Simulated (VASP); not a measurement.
# Gap of InP, level by level, part 3 of 8

Wanted: bands and gap of InP from one functional after another. LASPH is on for some levels and off for others; the table marks which. The start is a cell from a database of measured crystal structures.

VASP 6.6.1, plane waves and PAW; the level of theory is named at each step.

Still holding for the runs below: Spin-orbit coupling is off here; with elements this heavy it splits and shifts levels by tenths of an eV or more.

So far, least gap on mesh and path (eV): step 2 (bands, level LDA, k 4×4×4) 0.469; step 3 (bands, level PBE, k 4×4×4) 0.676; step 4 (bands, level r2SCAN, k 4×4×4) 1.14.

## 5. Bands with TB-mBJ, k 4×4×4

This step: TB-mBJ; plane waves and PAW (In_d, P) (VASP 6.6.1).

TB-mBJ is a local potential fitted to gaps: it costs far less than a hybrid but gives no energy.

Input file INCAR:

```
SYSTEM = InP
PREC = Accurate
ENCUT = 400
EDIFF = 1E-06
NELM = 150
ISMEAR = 0
SIGMA = 0.02
LREAL = .FALSE.
ALGO = Normal
METAGGA = MBJ
LASPH = .TRUE.
NBANDS = 21
LORBIT = 11
LWAVE = .FALSE.
LCHARG = .FALSE.
KPAR = 4
```

Input file POSCAR:

```
InP
1.0
    0.0000000000      2.9343500000      2.9343500000
    2.9343500000      0.0000000000      2.9343500000
    2.9343500000      2.9343500000      0.0000000000
In P
1 1
Direct
    0.0000000000      0.0000000000      0.0000000000
    0.2500000000      0.2500000000      0.2500000000
```

Input file KPOINTS:

```
Automatic mesh
0
Gamma
4 4 4
0 0 0
```

Input file KPOINTS_OPT:

```
Line mode
16
Line-mode
Reciprocal
  0.00000000   0.00000000   0.00000000 GAMMA
  0.50000000   0.00000000   0.50000000 X

  0.50000000   0.00000000   0.50000000 X
  0.50000000   0.25000000   0.75000000 W

  0.50000000   0.25000000   0.75000000 W
  0.37500000   0.37500000   0.75000000 K

  0.37500000   0.37500000   0.75000000 K
  0.00000000   0.00000000   0.00000000 GAMMA

  0.00000000   0.00000000   0.00000000 GAMMA
  0.50000000   0.50000000   0.50000000 L

  0.50000000   0.50000000   0.50000000 L
  0.62500000   0.25000000   0.62500000 U

  0.62500000   0.25000000   0.62500000 U
  0.50000000   0.25000000   0.75000000 W

  0.50000000   0.25000000   0.75000000 W
  0.50000000   0.50000000   0.50000000 L

  0.50000000   0.50000000   0.50000000 L
  0.37500000   0.37500000   0.75000000 K

  0.62500000   0.25000000   0.62500000 U
  0.50000000   0.00000000   0.50000000 X
```

The projector-augmented-wave data sets are In_d and P (PBE family, release 64).

Run with:

```sh
$ mpirun -np 4 vasp_std
```

Numbers of over 12 decimals in the logs are rounded to 6 here.

What it wrote:

```text
[... set-up lines as in an earlier step ...]
 entering main loop
       N       E                     dE             d eps       ncg     rms          rms(c)
DAV:   1     0.431252944092E+03    0.43125E+03   -0.63125E+03   341   0.755E+02
DAV:   2     0.315420319045E+03   -0.11583E+03   -0.10870E+03   367   0.231E+02
DAV:   3     0.306972676592E+03   -0.84476E+01   -0.83744E+01   394   0.645E+01
DAV:   4     0.306753778383E+03   -0.21890E+00   -0.21863E+00   430   0.996E+00
[...]
DAV:  63     0.308696756552E+03   -0.10852E-04   -0.37992E-11   193   0.468E-05    0.168E-05
DAV:  64     0.308696749250E+03   -0.73019E-05   -0.58848E-11   183   0.437E-05    0.362E-05
DAV:  65     0.308696750022E+03    0.77173E-06   -0.11353E-11   183   0.230E-05
   1 F= 0.30869675E+03 E0= 0.30869675E+03  d E =-.153266E-34
 Start KPOINTS_OPT (optional k-point list driver)
k-point batch [1-8\160]
       N       E                     dE             ncg
DAV:   1     0.441254991150E+03   -0.11153E+03      341
DAV:   2    -0.545015413480E+03   -0.98627E+03      361
DAV:   3    -0.628258804430E+03   -0.83243E+02      376
DAV:   4    -0.630612421596E+03   -0.23536E+01      451
DAV:   5    -0.630689728218E+03   -0.77307E-01      398
DAV:   6    -0.630692675000E+03   -0.29468E-02      449
DAV:   7    -0.630692873550E+03   -0.19855E-03      492
DAV:   8    -0.630692874531E+03   -0.98093E-06      398
[...]
k-point batch [153-160\160]
       N       E                     dE             ncg
DAV:   1     0.296241846726E+03   -0.41097E+04      341
DAV:   2    -0.635962640506E+03   -0.93220E+03      349
DAV:   3    -0.717019598907E+03   -0.81057E+02      423
DAV:   4    -0.719249273682E+03   -0.22297E+01      409
DAV:   5    -0.719348430967E+03   -0.99157E-01      563
DAV:   6    -0.719349613685E+03   -0.11827E-02      417
DAV:   7    -0.719349681188E+03   -0.67503E-04      507
DAV:   8    -0.719349681400E+03   -0.21195E-06      354
```

It took 26 s on 4 MPI ranks of Intel Xeon 6975P-C (Granite Rapids), shared host; peak memory 0.61 GiB.

From OUTCAR (step 5):

```text
  Total      -70.9076244    -70.9076244    -70.9076244      0.0000000      0.0000000      0.0000000
  in kB    -2248.2146877  -2248.2146877  -2248.2146877      0.0000000      0.0000000      0.0000000
  external PRESSURE =   -2248.2146877 kB  Pullay stress =       0.0000000 kB

 POSITION                                       TOTAL-FORCE (eV/Angst)
 -----------------------------------------------------------------------------------
      0.00000      0.00000      0.00000         0.000000      0.000000      0.000000
      1.46717      1.46717      1.46717        -0.000000     -0.000000     -0.000000
 -----------------------------------------------------------------------------------
    total drift:                                0.000127      0.000127      0.000126

  FREE ENERGIE OF THE ION-ELECTRON SYSTEM (eV)
  ---------------------------------------------------
  free  energy   TOTEN  =       308.6967500215 eV

  energy  without entropy=      308.6967500215  energy(sigma->0) =      308.69675002

[... 2 parts as in an earlier step ...]

[... 1 further part left out ...]
[key lines of the parts left out:]
E-fermi :   5.2659
```

This functional is a potential without an energy, so its energies, forces and stress mean nothing and are not read.

The electronic bands at the labelled points (eV, zero at the valence-band top; v1 is the highest filled band, c1 the lowest empty one):

```
          point      v4     v3     v2     v1    c1    c2    c3     c4
              Γ  -11.27   0.00   0.00   0.00  1.68  4.74  4.74   4.74
0.53 of the way  -10.29  -3.23  -1.39  -1.39  3.12  3.83  7.23   7.23
              X   -9.01  -5.35  -2.15  -2.15  2.52  3.00  9.96  10.46
0.47 of the way   -8.98  -5.29  -2.41  -2.38  3.27  3.69  8.48   8.57
              W   -8.95  -5.20  -2.71  -2.63  4.86  5.01  6.28   6.88
0.47 of the way   -8.99  -5.20  -2.91  -2.20  3.89  5.04  6.96   7.53
              K   -9.03  -5.21  -3.01  -1.79  3.10  5.01  8.10   8.19
0.47 of the way  -10.21  -3.68  -1.96  -0.60  3.63  5.47  5.74   5.84
              Γ  -11.27   0.00   0.00   0.00  1.68  4.74  4.74   4.74
0.47 of the way  -10.69  -2.88  -0.46  -0.46  2.63  5.38  5.38   5.78
              L   -9.63  -5.33  -0.90  -0.90  2.33  5.42  5.42   7.96
0.53 of the way   -9.37  -5.16  -2.35  -1.31  3.42  5.20  6.48   7.58
              U   -9.03  -5.21  -3.01  -1.79  3.10  5.01  8.10   8.19
0.47 of the way   -9.00  -5.20  -2.94  -2.12  3.73  5.04  7.12   7.66
              W   -8.95  -5.20  -2.71  -2.63  4.86  5.01  6.28   6.88
0.47 of the way   -9.30  -5.14  -2.53  -1.56  3.95  4.84  6.52   7.91
              L   -9.63  -5.33  -0.90  -0.90  2.33  5.42  5.42   7.96
0.53 of the way   -9.37  -5.16  -2.35  -1.31  3.42  5.20  6.48   7.58
              K   -9.03  -5.21  -3.01  -1.79  3.10  5.01  8.10   8.19
      jump to U   -9.03  -5.21  -3.01  -1.79  3.10  5.01  8.10   8.19
0.47 of the way   -9.00  -5.31  -2.56  -2.04  2.80  3.64  9.05   9.26
              X   -9.01  -5.35  -2.15  -2.15  2.52  3.00  9.96  10.46
```

Of the projections kept (In, P), the largest for each band there; the rest of the weight can lie on other orbitals:

```csv
point,v4,v3,v2,v1,c1,c2,c3,c4
Γ,P 0.67,P 0.74,P 0.74,P 0.74,In 0.50,In 0.96,In 0.96,In 0.96
X,P 0.78,In 0.72,P 0.60,P 0.60,In 0.77,In 0.74,P 0.79,In 0.63
W,P 0.78,In 0.73,P 0.59,P 0.55,P 0.58,In 0.50,In 0.77,In 0.92
K,P 0.77,In 0.72,P 0.56,P 0.61,In 0.74,In 0.50,In 0.66,In 0.50
Γ,P 0.67,P 0.74,P 0.74,P 0.74,In 0.50,In 0.96,In 0.96,In 0.96
L,P 0.71,In 0.64,P 0.66,P 0.66,In 0.67,In 0.89,In 0.89,P 0.71
```

The electronic bands as a text plot (rows in eV, shown from -8.0 to 7.5 only):

```
    7.2 |    +      ++++  +            +     +  ++++        +
    6.5 |   +        ++    ++               +    ++ ++     +
    5.9 |                 ++++++      +    +       +  ++ ++
    5.2 | ++          ++++   ++++   +++++++++++++++++ ++++++++
    4.6 |++         +++        ++++++            +++++        +
    4.0 |  ++++     +  +   ++                        +
    3.3 |   ++ +++++    +++  +++            +++++     +   ++++ ++
    2.7 | ++  +++++             +   +++++ ++           + +    +++
    2.0 |+                       + +     +              +
    1.4 |                         +
    0.7 |
    0.1 |*                     ******
   -0.6 | **                 ** *  * *****
   -1.2 | ****            *** ***   *     ****       *******
   -1.9 |     ****      **   *              * ***   * *   * *****
   -2.5 |   *     ******   ** **     *       *   *****     *   *
   -3.2 |    *         ****           *       ***  *        ***
   -3.8 |     *              *
   -4.4 |      *           **          *
   -5.1 |       ***********             *************************
   -5.7 |
   -6.4 |
   -7.0 |
   -7.7 |
         Γ       X    W  K        Γ      L     U  W     L   K|U X
```

The gap is 1.68 eV, direct at Γ. Against LDA that is +1.21 eV; this run took 3.3 times the core time.

## 6. Bands with BLYP, k 4×4×4

This step: BLYP; plane waves and PAW (In_d, P) (VASP 6.6.1).

BLYP comes from molecular chemistry and underbinds dense solids.

Input file INCAR:

```
SYSTEM = InP
PREC = Accurate
ENCUT = 400
EDIFF = 1E-06
NELM = 100
ISMEAR = 0
SIGMA = 0.02
LREAL = .FALSE.
ALGO = Normal
GGA = B5
ALDAX = 1
AGGAX = 1
AGGAC = 1
ALDAC = 0
NBANDS = 21
LORBIT = 11
LWAVE = .FALSE.
LCHARG = .FALSE.
KPAR = 4
```

POSCAR is that of step 5.

KPOINTS is that of step 5.

KPOINTS_OPT is that of step 5.

Run with:

```sh
$ mpirun -np 4 vasp_std
```

What it wrote:

```text
[banner, memory and clock lines left out]
running    4 mpi-ranks, on    1 nodes
[...]
[... a notice as in an earlier step ...]

 LDA part: xc-table for (Slater(with rela. corr.)+VWN5), standard interpolation
 POSCAR, INCAR and KPOINTS ok, starting setup
[...]
entering main loop
       N       E                     dE             d eps       ncg     rms          rms(c)
DAV:   1     0.121191681803E+03    0.12119E+03   -0.64679E+03   341   0.767E+02
DAV:   2     0.214681796235E+01   -0.11904E+03   -0.11189E+03   351   0.237E+02
DAV:   3    -0.728118840964E+01   -0.94280E+01   -0.93378E+01   404   0.684E+01
DAV:   4    -0.752697837805E+01   -0.24579E+00   -0.24554E+00   386   0.108E+01
[...]
DAV:  10    -0.695766318432E+01   -0.82737E-04   -0.15547E-04   442   0.166E-01    0.933E-02
DAV:  11    -0.695768906514E+01   -0.25881E-04   -0.57907E-05   371   0.823E-02    0.307E-02
DAV:  12    -0.695768850510E+01    0.56004E-06   -0.30427E-06   411   0.120E-02
   1 F= -.69576885E+01 E0= -.69576885E+01  d E =-.686427E-33
 Start KPOINTS_OPT (optional k-point list driver)
k-point batch [1-8\160]
       N       E                     dE             ncg
DAV:   1     0.519305777581E+03   -0.33478E+02      349
DAV:   2    -0.465371967860E+03   -0.98468E+03      361
DAV:   3    -0.545733486631E+03   -0.80362E+02      376
DAV:   4    -0.548092687610E+03   -0.23592E+01      411
DAV:   5    -0.548210918097E+03   -0.11823E+00      482
DAV:   6    -0.548213445945E+03   -0.25278E-02      443
DAV:   7    -0.548213497232E+03   -0.51288E-04      473
DAV:   8    -0.548213498059E+03   -0.82658E-06      379
[...]
k-point batch [153-160\160]
       N       E                     dE             ncg
DAV:   1     0.378981808465E+03   -0.40270E+04      341
DAV:   2    -0.559802939750E+03   -0.93878E+03      362
DAV:   3    -0.639084910178E+03   -0.79282E+02      428
DAV:   4    -0.641282113450E+03   -0.21972E+01      399
DAV:   5    -0.641388985927E+03   -0.10687E+00      497
DAV:   6    -0.641392956093E+03   -0.39702E-02      436
DAV:   7    -0.641393020418E+03   -0.64325E-04      492
DAV:   8    -0.641393021815E+03   -0.13967E-05      374
DAV:   9    -0.641393021854E+03   -0.39807E-07      268
```

It took 11 s on 4 MPI ranks; peak memory 0.58 GiB; 40 s of CPU time.

Parts of OUTCAR (step 6):

```text
  Total        2.0906043      2.0906043      2.0906043      0.0000000      0.0000000      0.0000000
  in kB       66.2852163     66.2852163     66.2852163      0.0000000      0.0000000      0.0000000
  external PRESSURE =      66.2852163 kB  Pullay stress =       0.0000000 kB

 POSITION                                       TOTAL-FORCE (eV/Angst)
 -----------------------------------------------------------------------------------
      0.00000      0.00000      0.00000         0.000000      0.000000     -0.000000
      1.46717      1.46717      1.46717        -0.000000     -0.000000      0.000000
 -----------------------------------------------------------------------------------
    total drift:                                0.000000      0.000000     -0.000000

  FREE ENERGIE OF THE ION-ELECTRON SYSTEM (eV)
  ---------------------------------------------------
  free  energy   TOTEN  =        -6.9576885051 eV

  energy  without entropy=       -6.9576885051  energy(sigma->0) =       -6.95768851

[... 2 parts as in an earlier step ...]

[... 1 further part left out ...]
[key lines of the parts left out:]
E-fermi :   5.7817
```

At this level the cell is under a pressure of 6.6 GPa, so at these settings it is away from equilibrium.

Electronic bands along the path, in eV, zero at the valence-band top; v1 is the highest filled band, c1 the lowest empty one:

| point | v3 | v2 | v1 | c1 | c2 | c3 | c4 |
| --- | --- | --- | --- | --- | --- | --- | --- |
| Γ | 0.00 | 0.00 | 0.00 | 0.59 | 4.08 | 4.08 | 4.08 |
| 0.53 of the way | -3.60 | -1.50 | -1.50 | 2.44 | 3.10 | 6.59 | 6.59 |
| X | -5.77 | -2.29 | -2.29 | 1.87 | 2.32 | 9.20 | 9.50 |
| 0.47 of the way | -5.72 | -2.58 | -2.57 | 2.67 | 3.03 | 7.81 | 7.90 |
| W | -5.63 | -2.89 | -2.86 | 4.31 | 4.39 | 5.55 | 6.34 |
| 0.47 of the way | -5.63 | -3.13 | -2.37 | 3.27 | 4.43 | 6.31 | 6.94 |
| K | -5.64 | -3.24 | -1.92 | 2.42 | 4.40 | 7.50 | 7.61 |
| 0.47 of the way | -4.04 | -2.15 | -0.65 | 2.82 | 4.88 | 5.10 | 5.23 |
| Γ | 0.00 | 0.00 | 0.00 | 0.59 | 4.08 | 4.08 | 4.08 |
| 0.47 of the way | -3.21 | -0.50 | -0.50 | 1.75 | 4.75 | 4.75 | 5.14 |
| L | -5.71 | -0.97 | -0.97 | 1.46 | 4.84 | 4.84 | 7.21 |
| 0.53 of the way | -5.56 | -2.58 | -1.41 | 2.69 | 4.60 | 5.91 | 6.94 |
| U | -5.64 | -3.24 | -1.92 | 2.42 | 4.40 | 7.50 | 7.61 |
| 0.47 of the way | -5.63 | -3.16 | -2.29 | 3.09 | 4.42 | 6.48 | 7.06 |
| W | -5.63 | -2.89 | -2.86 | 4.31 | 4.39 | 5.55 | 6.34 |
| 0.47 of the way | -5.54 | -2.76 | -1.69 | 3.24 | 4.27 | 5.88 | 7.37 |
| L | -5.71 | -0.97 | -0.97 | 1.46 | 4.84 | 4.84 | 7.21 |
| 0.53 of the way | -5.56 | -2.58 | -1.41 | 2.69 | 4.60 | 5.91 | 6.94 |
| K | -5.64 | -3.24 | -1.92 | 2.42 | 4.40 | 7.50 | 7.61 |
| jump to U | -5.64 | -3.24 | -1.92 | 2.42 | 4.40 | 7.50 | 7.61 |
| 0.47 of the way | -5.73 | -2.75 | -2.18 | 2.14 | 3.00 | 8.33 | 8.60 |
| X | -5.77 | -2.29 | -2.29 | 1.87 | 2.32 | 9.20 | 9.50 |

Of the projections kept (In, P), the largest for each band there; the rest of the weight can lie on other orbitals:

```
point       v3      v2      v1       c1       c2       c3       c4
    Γ   P 0.76  P 0.76  P 0.76  In 0.51  In 0.96  In 0.96  In 0.96
    X  In 0.76  P 0.60  P 0.60  In 0.76  In 0.70   P 0.81  In 0.60
    W  In 0.77  P 0.59  P 0.54   P 0.54   P 0.63  In 0.76  In 0.94
    K  In 0.76  P 0.56  P 0.61  In 0.72   P 0.54  In 0.64  In 0.55
    Γ   P 0.76  P 0.76  P 0.76  In 0.51  In 0.96  In 0.96  In 0.96
    L  In 0.66  P 0.66  P 0.66  In 0.65  In 0.86  In 0.86   P 0.72
```

The electronic bands as a text plot (rows in eV, shown from -5.8 to 6.6 only):

```
    6.3 |            +++               +     +   ++
    5.8 |   +        ++    ++               +    +  ++     +
    5.3 |                 ++++++      +    +      ++  ++  +
    4.8 | ++             +   ++ +    +++++++ ++        +++ +++
    4.3 |+           ++++     +++++++       +  ++++++++   +
    3.8 | +         +                            + ++         +
    3.2 |  ++++     +  +                             +
    2.7 |   +  +   +    +++++++             +++ +     +    +++ +
    2.2 |  + ++++++            +           +   +          +   +++
    1.7 | +     ++              +   +++++++            +++      +
    1.2 |                          +
    0.7 |+                       ++
    0.1 |*                      ****
   -0.4 |***                  ****  ***
   -0.9 |   *               ** *   *   *****           ***
   -1.4 | *  *            **  * *          ***       *** ***
   -1.9 |  *  **        **   *      *         **    * *   * ***
   -2.4 |   *   ****   *       *            *   ** * *     *   **
   -2.9 |           ****   ** *      *       *  *****       * *
   -3.5 |    *          ***           *       **             *
   -4.0 |     *              *
   -4.5 |                              *
   -5.0 |      *           **           *
   -5.5 |       ***********              ************************
         Γ       X    W  K        Γ      L     U  W     L   K|U X
```

The gap is 0.59 eV, direct at Γ. Against LDA that is +0.12 eV; this run took 1.4 times the core time.

(Part 3 of 8 ends here.)

[Lines on the potential files, build, host, timing and source positions are cut from VASP's logs without a mark.]

[Logs are printed without paths, hosts, clocks, repeated set-up lines and the standing remarks that a program may print on its own settings, such as how far it seeks lower states.]

[Hosts, paths, dates, database ids (printed as entryN), source tags and the programs' standing remarks are cut or masked in the printed files.]

[A measured line is paired with the nearest computed mode of its activity, which favours agreement.]

[In band tables of VASP the shares of atoms and orbitals are scaled to a sum of 1 inside the atoms' spheres.]
